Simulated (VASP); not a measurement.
# Mn3Al (Fm-3m) in VASP: single point with r2SCAN

Aim: the single point of Mn3Al with r2SCAN.

All numbers are computed with VASP 6.6.1; they aren't measurements. Logs are shortened: lines on timing, memory, paths and dates and some standing lists are left out, and cuts for length are marked.

## Step 1: The cell of the first run

Symmetry: Fm-3m, No. 225, cubic system. Conventional cell: a = 5.950 Å, b = 5.950 Å, c = 5.950 Å, α = 90.00°, β = 90.00°, γ = 90.00°. Within 3.4 Å of Mn (site symmetry -43m) lie 4 Al at 2.58 Å and 10 Mn at 2.58 to 2.97 Å. Within 3.4 Å of Mn (site symmetry m-3m) lie 8 Mn at 2.58 Å and 6 Al at 2.97 Å. Al (site symmetry m-3m) has 14 Mn at 2.58 to 2.97 Å within 3.4 Å.

## Step 2: Single point, r2SCAN, collinear spin

File POSCAR:

```
Mn3Al
1.0
    0.0000000000      2.9748438256      2.9748438256
    2.9748438256      0.0000000000      2.9748438256
    2.9748438256      2.9748438256      0.0000000000
Mn Al
3 1
Direct
    0.7500000000      0.7500000000      0.7500000000
    0.2500000000      0.2500000000      0.2500000000
    0.0000000000      0.0000000000      0.0000000000
    0.5000000000      0.5000000000      0.5000000000
```

File INCAR.step1:

```
SYSTEM = Mn3Al
PREC     = Accurate       ! precision mode
ENCUT    = 550            ! plane-wave cutoff, eV
ISMEAR   = 0              ! smearing method
SIGMA    = 0.1            ! smearing width, eV
LREAL    = .FALSE.        ! projectors in reciprocal space
LASPH    = .TRUE.         ! aspherical terms in the spheres
NELM     = 200            ! most SCF steps
ISPIN    = 2              ! spin polarisation
MAGMOM   = 3.23 3.23 0.23 0 ! initial moments
LMAXMIX  = 4              ! l up to which the mixer works
NBANDS   = 33             ! bands
GGA      = PE             ! functional
ALGO     = Normal         ! electronic algorithm
EDIFF    = 1E-5           ! SCF threshold, eV
LWAVE    = .TRUE.         ! write WAVECAR
LCHARG   = .FALSE.        ! write CHGCAR
GGA_COMPAT= .FALSE.
```

File INCAR.step2:

```
SYSTEM = Mn3Al
PREC     = Accurate       ! precision mode
ENCUT    = 550            ! plane-wave cutoff, eV
EDIFF    = 1E-6           ! SCF threshold, eV
ISMEAR   = 0              ! smearing method
SIGMA    = 0.1            ! smearing width, eV
LREAL    = .FALSE.        ! projectors in reciprocal space
LASPH    = .TRUE.         ! aspherical terms in the spheres
NELM     = 200            ! most SCF steps
ALGO     = Normal         ! electronic algorithm
ISIF     = 2              ! what is computed and relaxed
LWAVE    = .FALSE.        ! write WAVECAR
LCHARG   = .TRUE.         ! write CHGCAR
ISPIN    = 2              ! spin polarisation
MAGMOM   = 3.23 3.23 0.23 0 ! initial moments
LORBIT   = 11             ! projections on sites
LMAXMIX  = 4              ! l up to which the mixer works
METAGGA  = R2SCAN         ! meta-GGA
LMIXTAU  = .TRUE.       
LELF     = .TRUE.         ! ELF
LVHAR    = .TRUE.       
NBANDS   = 33             ! bands
ISTART   = 1            
GGA_COMPAT= .FALSE.
```

File KPOINTS:

```
Automatic mesh
0
G
  6 6 6
  0 0 0
```

Potentials or basis: VASP PAW PBE potentials, release 64 (Mn_pv, Al).

Started as:

```
$ cat potpaw_PBE.64/Mn_pv/POTCAR potpaw_PBE.64/Al/POTCAR > POTCAR
$ cp INCAR.step1 INCAR
$ mpirun -np 1 vasp_std > vasp.out
$ cp INCAR.step2 INCAR
$ mpirun -np 1 vasp_std > vasp.out
```

OUTCAR:

```text
SYSTEM = Mn3Al
   PREC = Accurate
   ENCUT = 550
   EDIFF = 1E-6
   ISMEAR = 0
   LREAL = .FALSE.
   LASPH = .TRUE.
   NELM = 200
   ISIF = 2
   ISPIN = 2
   LORBIT = 11
   METAGGA = R2SCAN
   ISTART = 1

 ion  position               nearest neighbor table
   1  0.750  0.750  0.750-   4 2.58   4 2.58   4 2.58   3 2.58   4 2.58   3 2.58   3 2.58   3 2.58
                             2 2.97   2 2.97   2 2.97   2 2.97   2 2.97   2 2.97
   2  0.250  0.250  0.250-   3 2.58   3 2.58   3 2.58   3 2.58   4 2.58   4 2.58   4 2.58   4 2.58
                             1 2.97   1 2.97   1 2.97   1 2.97   1 2.97   1 2.97
   3  0.000  0.000  0.000-   1 2.58   1 2.58   1 2.58   1 2.58   2 2.58   2 2.58   2 2.58   2 2.58
                             4 2.97   4 2.97   4 2.97   4 2.97   4 2.97   4 2.97
   4  0.500  0.500  0.500-   2 2.58   2 2.58   2 2.58   1 2.58   2 2.58   1 2.58   1 2.58   1 2.58
                             3 2.97   3 2.97   3 2.97   3 2.97   3 2.97   3 2.97

  LATTYP: Found a face centered cubic cell.
 ALAT       =     5.9496876512

  Lattice vectors:

 A1 = (   0.0000000000,   2.9748438256,   2.9748438256)
 A2 = (   2.9748438256,   0.0000000000,   2.9748438256)
 A3 = (   2.9748438256,   2.9748438256,   0.0000000000)

Analysis of symmetry for initial positions (statically):
=====================================================================
 Subroutine PRICEL returns:
 Original cell was already a primitive cell.

 Routine SETGRP: Setting up the symmetry group for a
 face centered cubic supercell.

 Subroutine GETGRP returns: Found 48 space group operations
 (whereof 48 operations were pure point group operations)
 out of a pool of 48 trial point group operations.

The static configuration has the point symmetry O_h .

Analysis of symmetry for dynamics (positions and initial velocities):
=====================================================================
 Subroutine PRICEL returns:
 Original cell was already a primitive cell.

 Routine SETGRP: Setting up the symmetry group for a
 face centered cubic supercell.

 Subroutine GETGRP returns: Found 48 space group operations
 (whereof 48 operations were pure point group operations)
 out of a pool of 48 trial point group operations.

The dynamic configuration has the point symmetry O_h .

Analysis of structural, dynamic, and magnetic symmetry:
=====================================================================
 Subroutine PRICEL returns:
 Original cell was already a primitive cell.

 Routine SETGRP: Setting up the symmetry group for a
 face centered cubic supercell.

[... 127 lines left out ...]
   IVDW    =     0    specifies the selected vdW correction
   LEPSILON=     F    determine dielectric tensor
   LRPA    =     F    only Hartree local field effects (RPA)
 spin polarized calculation
 Gauss-broadening in eV      SIGMA  =   0.10
  energy-cutoff  :      550.00
  volume of cell :       52.65
 maximum number of plane-waves:      1572
   NGX = 17   NGY = 17   NGZ = 17

 number of electron      41.9999968 magnetization       6.2490339

 Free energy of the ion-electron system (eV)
  ---------------------------------------------------
  ext. energy  EPLUGINS =         0.00000000
  ---------------------------------------------------
  free energy    TOTEN  =       -51.42962130 eV

  energy without entropy =      -51.42352607  energy(sigma->0) =      -51.42657369

 E-fermi :   8.8370     XC(G=0): -13.3714

 val. band max:        8.8165171184   @ k =  -0.3333   0.3333   0.0000
 cond. band min:       8.9342354276   @ k =   0.5000   0.5000   0.0000
 fundamental gap:      0.1177183092
 Fermi energy:         8.8370149598

 spin component 1

 k-point     1 :       0.0000    0.0000    0.0000
  band No.  band energies     occupation
      1     -43.1364      1.00000
      2     -43.1364      1.00000
      3     -43.1364      1.00000
      4     -43.0899      1.00000
      5     -43.0899      1.00000
      6     -43.0899      1.00000
[... 565 lines left out ...]
     32      17.9381      0.00000
     33      20.7515      0.00000
 Fermi energy:         8.8370149598

 spin component 2

 k-point     1 :       0.0000    0.0000    0.0000
  band No.  band energies     occupation
      1     -40.7791      1.00000
      2     -40.7790      1.00000
      3     -40.7783      1.00000
      4     -38.4287      1.00000
      5     -38.4287      1.00000
      6     -38.4287      1.00000
[... 565 lines left out ...]
     32      18.9744      0.00000
     33      21.7778      0.00000

------------------------ aborting loop because EDIFF is reached ----------------------------------------

  FORCE on cell =-STRESS in cart. coord.  units (eV):
  Direction    XX          YY          ZZ          XY          YZ          ZX
  --------------------------------------------------------------------------------------
  -------------------------------------------------------------------------------------
  Total       -0.0483220     -0.0483220     -0.0483220     -0.0000000     -0.0000000      0.0000000
  in kB       -1.4703900     -1.4703900     -1.4703900     -0.0000000     -0.0000000      0.0000000
  external PRESSURE =      -1.4703900 kB  Pullay stress =       0.0000000 kB

 VOLUME and BASIS-vectors are now :
 -----------------------------------------------------------------------------
  energy-cutoff  :      550.00
  volume of cell :       52.65
      direct lattice vectors                 reciprocal lattice vectors
     0.000000000  2.974843826  2.974843826    -0.168076050  0.168076050  0.168076050
     2.974843826  0.000000000  2.974843826     0.168076050 -0.168076050  0.168076050
     2.974843826  2.974843826  0.000000000     0.168076050  0.168076050 -0.168076050

 POSITION                                       TOTAL-FORCE (eV/Angst)
 -----------------------------------------------------------------------------------
      4.46227      4.46227      4.46227        -0.000000     -0.000000     -0.000000
      1.48742      1.48742      1.48742         0.000000      0.000000      0.000000
      0.00000      0.00000      0.00000         0.000000     -0.000000      0.000000
      2.97484      2.97484      2.97484         0.000000     -0.000000      0.000000
 -----------------------------------------------------------------------------------
    total drift:                               -0.000000     -0.000000      0.000000

  FREE ENERGIE OF THE ION-ELECTRON SYSTEM (eV)
  ---------------------------------------------------
  free  energy   TOTEN  =       -51.4296213037 eV

  energy  without entropy=      -51.4235260749  energy(sigma->0) =      -51.42657369

 total charge

# of ion       s       p       d       tot
------------------------------------------
    1        0.370   6.313   5.011  11.694
    2        0.370   6.313   5.011  11.694
    3        0.373   6.315   5.055  11.743
    4        0.408   0.443   0.000   0.851
--------------------------------------------------
tot          1.522  19.383  15.076  35.982

 magnetization (x)

# of ion       s       p       d       tot
------------------------------------------
    1        0.033   0.009   3.333   3.375
    2        0.033   0.009   3.333   3.375
    3       -0.054  -0.059  -0.228  -0.342
    4       -0.016  -0.057   0.000  -0.074
--------------------------------------------------
tot         -0.005  -0.098   6.437   6.335
```

OUTCAR.step1:

```text
SYSTEM = Mn3Al
   PREC = Accurate
   ENCUT = 550
   ISMEAR = 0
   LREAL = .FALSE.
   LASPH = .TRUE.
[... 1393 lines left out ...]
      1.48742      1.48742      1.48742        -0.000000      0.000000     -0.000000
      0.00000      0.00000      0.00000        -0.000000      0.000000     -0.000000
      2.97484      2.97484      2.97484        -0.000000      0.000000     -0.000000
 -----------------------------------------------------------------------------------
    total drift:                               -0.000000     -0.000000      0.000000

  FREE ENERGIE OF THE ION-ELECTRON SYSTEM (eV)
  ---------------------------------------------------
  free  energy   TOTEN  =       -30.6766274946 eV

  energy  without entropy=      -30.6408835015  energy(sigma->0) =      -30.65875550
```

It took 3.9 min on 1 thread of Intel Xeon 8481C, shared host; peak memory 0.24 GiB.

Results:

```yaml
Free_energy: -51.4296 eV
Pressure: -0.1 GPa
Net_moment: 6.25 μB per cell
Site_moments: Mn +3.38, -0.34 (each value once); Al -0.07 μB
Valence_electrons_inside_the_program's_atomic_spheres: Mn 11.69, 11.74 (each value once); Al 0.85
```

Levels at points of the mesh, in eV from the Fermi level:
Spin up:
```tsv
k point	band 22	band 23	band 24	band 25	band 26	band 27
(0.00, 0.00, 0.00)	-0.77	-0.67	-0.67	-0.67	5.12	5.12
(0.50, 0.00, 0.00)	-0.97	-0.97	0.48	0.48	1.08	4.17
(0.50, 0.50, 0.00)	-1.32	-1.32	-0.75	-0.48	-0.14	0.98
```
Spin down:
```csv
k point,band 16,band 17,band 18,band 19,band 20,band 21
"(0.00, 0.00, 0.00)",-2.11,-2.01,-2.01,2.29,2.29,2.31
"(0.50, 0.00, 0.00)",-1.93,-0.52,-0.52,0.68,1.12,1.12
"(0.50, 0.50, 0.00)",-1.63,-1.63,0.10,0.29,1.12,1.12
```

Caveat: the PAW data sets were made with another functional, which shifts forces and pressure a little.
